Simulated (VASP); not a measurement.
# LuHg (Pm-3m) in VASP: further runs

Runs on LuHg. Level: LDA. Tasks: electric field gradients.

All numbers are computed with VASP 6.6.1; they aren't measurements. Logs are shortened: lines on timing, memory, paths and dates and some standing lists are left out, and cuts for length are marked.

## 1. The cell of the first run

Symmetry: Pm-3m, No. 221, cubic system. Conventional cell: a = 3.533 Å, b = 3.533 Å, c = 3.533 Å, α = 90.00°, β = 90.00°, γ = 90.00°. Lu (site symmetry m-3m) has 8 Hg at 3.06 Å and 6 Lu at 3.53 Å within 4.0 Å. Hg (site symmetry m-3m) has 8 Lu at 3.06 Å and 6 Hg at 3.53 Å within 4.0 Å.

## 2. Electric field gradients, LDA (22.06 Å³/atom)

INCAR reads:

```
ALGO = Normal
EDIFF = 1E-8
ENCUT = 520
GGA = CA
GGA_COMPAT = F
ISIF = 2
ISMEAR = -1
LASPH = T
LCHARG = F
LEFG = T
LREAL = F
LWAVE = F
NBANDS = 26
NELM = 120
PREC = Accurate
SIGMA = 0.05
```

KPOINTS reads:

```
k-points
0
Gamma
  10 10 10
```

POSCAR reads:

```
LuHg
1.0
    3.5333670941      0.0000000000      0.0000000000
    0.0000000000      3.5333670941      0.0000000000
    0.0000000000      0.0000000000      3.5333670941
Lu Hg
1 1
Direct
    0.5000000000      0.5000000000      0.5000000000
    0.0000000000      0.0000000000      0.0000000000
```

Potentials or basis: VASP PAW PBE potentials, release 64 (Lu, Hg).

Started as:

```
> cat potpaw_PBE.64/Lu/POTCAR potpaw_PBE.64/Hg/POTCAR > POTCAR
> mpirun -np 1 vasp_std > vasp.out
```

OUTCAR:

```text
EDIFF = 1E-8
   ENCUT = 520
   GGA = CA
   ISIF = 2
   ISMEAR = -1
   LASPH = T
   LREAL = F
   NELM = 120
   PREC = Accurate

 ion  position               nearest neighbor table
   1  0.500  0.500  0.500-   2 3.06   2 3.06   2 3.06   2 3.06   2 3.06   2 3.06   2 3.06   2 3.06

   2  0.000  0.000  0.000-   1 3.06   1 3.06   1 3.06   1 3.06   1 3.06   1 3.06   1 3.06   1 3.06

  LATTYP: Found a simple cubic cell.
 ALAT       =     3.5333670941

  Lattice vectors:

 A1 = (   3.5333670941,   0.0000000000,   0.0000000000)
 A2 = (   0.0000000000,   3.5333670941,   0.0000000000)
 A3 = (   0.0000000000,   0.0000000000,   3.5333670941)

Analysis of symmetry for initial positions (statically):
=====================================================================
 Subroutine PRICEL returns:
 Original cell was already a primitive cell.

 Routine SETGRP: Setting up the symmetry group for a
 simple cubic supercell.

 Subroutine GETGRP returns: Found 48 space group operations
 (whereof 48 operations were pure point group operations)
 out of a pool of 48 trial point group operations.

The static configuration has the point symmetry O_h .

Analysis of symmetry for dynamics (positions and initial velocities):
=====================================================================
 Subroutine PRICEL returns:
 Original cell was already a primitive cell.

 Routine SETGRP: Setting up the symmetry group for a
 simple cubic supercell.

 Subroutine GETGRP returns: Found 48 space group operations
 (whereof 48 operations were pure point group operations)
 out of a pool of 48 trial point group operations.

The dynamic configuration has the point symmetry O_h .

 Subroutine INISYM returns: Found 48 space group operations
 (whereof 48 operations are pure point group operations),
 and found     1 'primitive' translations

----------------------------------------------------------------------------------------

                                     Primitive cell

  volume of cell :      44.1130

  direct lattice vectors                    reciprocal lattice vectors
     3.533367094  0.000000000  0.000000000     0.283016164  0.000000000  0.000000000
     0.000000000  3.533367094  0.000000000     0.000000000  0.283016164  0.000000000
     0.000000000  0.000000000  3.533367094     0.000000000  0.000000000  0.283016164

  length of vectors
     3.533367094  3.533367094  3.533367094     0.283016164  0.283016164  0.283016164

  position of ions in fractional coordinates (direct lattice)
     0.500000000  0.500000000  0.500000000
     0.000000000  0.000000000  0.000000000

  ion indices of the primitive-cell ions
   primitive index   ion index
                 1           1
                 2           2

----------------------------------------------------------------------------------------

 KPOINTS: k-points

Automatic generation of k-mesh.
 Grid dimensions read from file:
 generate k-points for:   10   10   10

 Generating k-lattice:

  Cartesian coordinates                     Fractional coordinates (reciprocal lattice)
     0.028301616  0.000000000  0.000000000     0.100000000  0.000000000  0.000000000
     0.000000000  0.028301616  0.000000000     0.000000000  0.100000000  0.000000000
     0.000000000  0.000000000  0.028301616     0.000000000  0.000000000  0.100000000

  Length of vectors
     0.028301616  0.028301616  0.028301616

  Shift w.r.t. Gamma in fractional coordinates (k-lattice)
     0.000000000  0.000000000  0.000000000

 Subroutine IBZKPT returns following result:
 ===========================================

 Found     56 irreducible k-points:

 Following reciprocal coordinates:
            Coordinates               Weight
  0.000000  0.000000  0.000000      1.000000
  0.100000  0.000000  0.000000      6.000000
  0.200000  0.000000  0.000000      6.000000
  0.300000  0.000000  0.000000      6.000000
  0.400000  0.000000  0.000000      6.000000
  0.500000  0.000000  0.000000      3.000000
[... 16 lines left out ...]
  0.200000  0.100000  0.100000     24.000000
  0.300000  0.100000  0.100000     24.000000
 [... further k-points ...]
   k-points           NKPTS =     56   k-points in BZ     NKDIM =     56   number of bands    NBANDS=     26
   number of dos      NEDOS =    301   number of ions     NIONS =      2
   total plane-waves  NPLWV =  21952
   dimension x,y,z NGX =    28 NGY =   28 NGZ =   28
   dimension x,y,z NGXF=    56 NGYF=   56 NGZF=   56
   ions per type =               1   1
   NGX,Y,Z   is equivalent  to a cutoff of  13.17, 13.17, 13.17 a.u.
   NGXF,Y,Z  is equivalent  to a cutoff of  26.35, 26.35, 26.35 a.u.
 SYSTEM =  unknown system
   PREC   = accura    normal or accurate (medium, high low for compatibility)
   ISTART =      0    job   : 0-new  1-cont  2-samecut
   ICHARG =      2    charge: 1-file 2-atom 10-const
   ISPIN  =      1    spin polarized calculation?
   LNONCOLLINEAR =      F non collinear calculations
   LSORBIT =      F    spin-orbit coupling
   LASPH  =      T    aspherical Exc in radial PAW
   ENCUT  =  520.0 eV  38.22 Ry    6.18 a.u.   6.57  6.57  6.57*2*pi/ulx,y,z
   NELM   =    120;   NELMIN=  2; NELMDL= -5     # of ELM steps
   EDIFF  = 0.1E-07   stopping-criterion for ELM
   LREAL  =      F    real-space projection
   EDIFFG = 0.1E-06   stopping-criterion for IOM
   NSW    =      0    number of steps for IOM
   IBRION =     -1    ionic relax: 0-MD 1-quasi-New 2-CG
   NFREE  =      0    steps in history (QN), initial steepest desc. (CG)
   ISIF   =      2    stress and relaxation
   ISYM   =      2    0-nonsym 1-usesym 2-fastsym
   POTIM  = 0.5000    time-step for ionic-motion
   TEBEG  =    0.0;   TEEND  =   0.0 temperature during run
   PSTRESS=    0.0 pullay stress
   NELECT =      37.0000    total number of electrons
   NUPDOWN=      -1.0000    fix difference up-down
   EMIN   =  10.00;   EMAX   =-10.00  energy-range for DOS
   EFERMI =   0.00;   METHOD = LEGACY
   ISMEAR =    -1;   SIGMA  =   0.05  broadening in eV -4-tet -1-fermi 0-gaus
   EFERMI_NEDOS =   21; number of points for ismear=-14 and -15
   IALGO  =     38    algorithm
   IMIX   =      4    mixing-type and parameters
     AMIX     =   0.40;   BMIX     =  1.00
     AMIX_MAG =   1.60;   BMIX_MAG =  1.00
  volume/ion in A,a.u.               =      22.06       148.84
  Fermi-wavevector in a.u.,A,eV,Ry     =   1.543903  2.917553 32.431338  2.383636
  Thomas-Fermi vector in A             =   2.649500
   LORBIT       =      0    0 simple, 1 ext, 2 COOP (PROOUT), +10 PAW based schemes
   GGA     = CA    functional components
   LHFCALC =     F    Hartree Fock is set to
   AEXX    =    0.0000 exact exchange contribution
   IVDW    =     0    specifies the selected vdW correction
   LEPSILON=     F    determine dielectric tensor
   LRPA    =     F    only Hartree local field effects (RPA)
 non-spin polarized calculation
  energy-cutoff  :      520.00
  volume of cell :       44.11
 maximum number of plane-waves:      1213
 NGX is ok and might be reduce to    28
   NGX = 13   NGY = 13   NGZ = 13

 number of electron      37.0000018 magnetization

 Free energy of the ion-electron system (eV)
  ---------------------------------------------------
  ext. energy  EPLUGINS =         0.00000000
  ---------------------------------------------------
  free energy    TOTEN  =        -7.31734707 eV

  energy without entropy =       -7.30512596  energy(sigma->0) =       -7.31123652

 E-fermi :   3.7364     XC(G=0): -12.0324

 val. band max:        3.7186755568   @ k =   0.5000   0.0000   0.0000
 cond. band min:       3.7502790524   @ k =   0.5000   0.2000   0.2000
 fundamental gap:      0.0316034956
 Fermi energy:         3.7363815526

 k-point     1 :       0.0000    0.0000    0.0000
  band No.  band energies     occupation
      1     -52.6893      2.00000
      2     -23.4721      2.00000
      3     -23.4721      2.00000
      4     -23.4721      2.00000
      5      -5.4453      2.00000
      6      -4.5370      2.00000
[... 18 lines left out ...]
     25       8.5290      0.00000
     26      11.6636      0.00000

 k-point     2 :       0.1000    0.0000    0.0000
  band No.  band energies     occupation
      1     -52.6885      2.00000
      2     -23.4959      2.00000
      3     -23.4706      2.00000
      4     -23.4706      2.00000
      5      -5.2808      2.00000
      6      -4.5197      2.00000
[... 18 lines left out ...]
     25       9.7619      0.00000
     26      12.5946      0.00000

 k-point     3 :       0.2000    0.0000    0.0000
  band No.  band energies     occupation
      1     -52.6865      2.00000
      2     -23.5576      2.00000
      3     -23.4666      2.00000
      4     -23.4666      2.00000
      5      -4.8325      2.00000
      6      -4.4739      2.00000
[... 18 lines left out ...]
     25      11.1929      0.00000
     26      13.8583      0.00000

 k-point     4 :       0.3000    0.0000    0.0000
  band No.  band energies     occupation
      1     -52.6841      2.00000
      2     -23.6326      2.00000
      3     -23.4617      2.00000
      4     -23.4617      2.00000
      5      -4.4161      2.00000
      6      -4.3849      2.00000
[... 18 lines left out ...]
     25      12.7232      0.00000
     26      14.3755      0.00000

 k-point     5 :       0.4000    0.0000    0.0000
  band No.  band energies     occupation
      1     -52.6821      2.00000
      2     -23.6924      2.00000
      3     -23.4577      2.00000
      4     -23.4577      2.00000
      5      -4.3685      2.00000
      6      -4.1768      2.00000
[... 18 lines left out ...]
     25      14.2273      0.00000
     26      14.3424      0.00000

 k-point     6 :       0.5000    0.0000    0.0000
  band No.  band energies     occupation
      1     -52.6813      2.00000
      2     -23.7150      2.00000
      3     -23.4562      2.00000
      4     -23.4562      2.00000
      5      -4.3500      2.00000
      6      -4.1118      2.00000
[... 427 lines left out ...]
 k-point    21 :       0.5000    0.5000    0.0000
  band No.  band energies     occupation
      1     -52.6739      2.00000
      2     -23.6735      2.00000
      3     -23.6735      2.00000
      4     -23.4316      2.00000
      5      -4.6591      2.00000
      6      -4.4113      2.00000
[... 18 lines left out ...]
     25      10.4841      0.00000
     26      12.4107      0.00000

 k-point    22 :       0.1000    0.1000    0.1000
  band No.  band energies     occupation
      1     -52.6870      2.00000
      2     -23.4965      2.00000
      3     -23.4902      2.00000
      4     -23.4902      2.00000
      5      -4.9725      2.00000
      6      -4.4173      2.00000
[... 18 lines left out ...]
     25       9.7472      0.00000
     26      14.5002      0.00000

 k-point    23 :       0.2000    0.1000    0.1000
  band No.  band energies     occupation
      1     -52.6850      2.00000
      2     -23.5532      2.00000
      3     -23.4887      2.00000
      4     -23.4862      2.00000
      5      -4.5906      2.00000
      6      -4.3787      2.00000
[... 18 lines left out ...]
     25      11.1622      0.00000
     26      15.7822      0.00000

 k-point    24 :       0.3000    0.1000    0.1000
  band No.  band energies     occupation
      1     -52.6826      2.00000
      2     -23.6266      2.00000
      3     -23.4821      2.00000
      4     -23.4811      2.00000
      5      -4.3302      2.00000
      6      -4.2866      2.00000
[... 18 lines left out ...]
     25      12.5724      0.00000
     26      15.0955      0.00000

 [... further k-points ...]

------------------------ aborting loop because EDIFF is reached ----------------------------------------

  FORCE on cell =-STRESS in cart. coord.  units (eV):
  Direction    XX          YY          ZZ          XY          YZ          ZX
  --------------------------------------------------------------------------------------
  -------------------------------------------------------------------------------------
  Total        0.4485944      0.4485944      0.4485944      0.0000000     -0.0000000      0.0000000
  in kB       16.2928903     16.2928903     16.2928903      0.0000000     -0.0000000      0.0000000
  external PRESSURE =      16.2928903 kB  Pullay stress =       0.0000000 kB

 VOLUME and BASIS-vectors are now :
 -----------------------------------------------------------------------------
  energy-cutoff  :      520.00
  volume of cell :       44.11
      direct lattice vectors                 reciprocal lattice vectors
     3.533367094  0.000000000  0.000000000     0.283016164  0.000000000  0.000000000
     0.000000000  3.533367094  0.000000000     0.000000000  0.283016164  0.000000000
     0.000000000  0.000000000  3.533367094     0.000000000  0.000000000  0.283016164

 POSITION                                       TOTAL-FORCE (eV/Angst)
 -----------------------------------------------------------------------------------
      1.76668      1.76668      1.76668         0.000000      0.000000      0.000000
      0.00000      0.00000      0.00000         0.000000      0.000000      0.000000
 -----------------------------------------------------------------------------------
    total drift:                                0.000000      0.000000      0.000000

  FREE ENERGIE OF THE ION-ELECTRON SYSTEM (eV)
  ---------------------------------------------------
  free  energy   TOTEN  =        -7.3173470715 eV

  energy  without entropy=       -7.3051259599  energy(sigma->0) =       -7.31123652

 Electric field gradients (V/A^2)
---------------------------------------------------------------------
 ion       V_xx      V_yy      V_zz      V_xy      V_xz      V_yz
---------------------------------------------------------------------
   1       0.000     0.000    -0.000    -0.000    -0.000     0.000
   2       0.000    -0.000     0.000    -0.000     0.000    -0.000
---------------------------------------------------------------------

 Electric field gradients after diagonalization (V/A^2)
 (convention: |V_zz| > |V_xx| > |V_yy|)
----------------------------------------------------------------------
 ion       V_xx      V_yy      V_zz     asymmetry (V_yy - V_xx)/ V_zz
----------------------------------------------------------------------
   1       0.000    -0.000     0.000      -1.382
   2      -0.000     0.000     0.000       0.125
----------------------------------------------------------------------

           NMR quadrupolar parameters

 Cq : quadrupolar parameter    Cq=e*Q*V_zz/h
 eta: asymmetry parameters     (V_yy - V_xx)/ V_zz
 Q  : nuclear electric quadrupole moment in mb (millibarn)
----------------------------------------------------------------------
 ion       Cq(MHz)       eta       Q (mb)
----------------------------------------------------------------------
   1       0.000      -1.382       1.000
   2       0.000       0.125       1.000
----------------------------------------------------------------------
```

Run time: 54 s. Hardware: 1 thread of Intel Xeon 8481C, shared host; peak memory 0.2 GiB.

What came out:

| Item | Value |
| --- | --- |
| Free energy | -7.3173 eV |
| Pressure | 1.6 GPa |
| Band gap on the k mesh | zero (an odd number of electrons rules out a gap without spin polarisation) |
| Largest electric field gradient by atom | under 0.05 V/Å² on every atom |

Caveat: the PAW data sets were made with another functional, which shifts forces and pressure a little; spin-orbit coupling is left out, which moves the levels of the heavy elements.

(Continued in part 2 of 2.)

The gap in the log of VASP goes by the Fermi energy; the results here count the filled bands.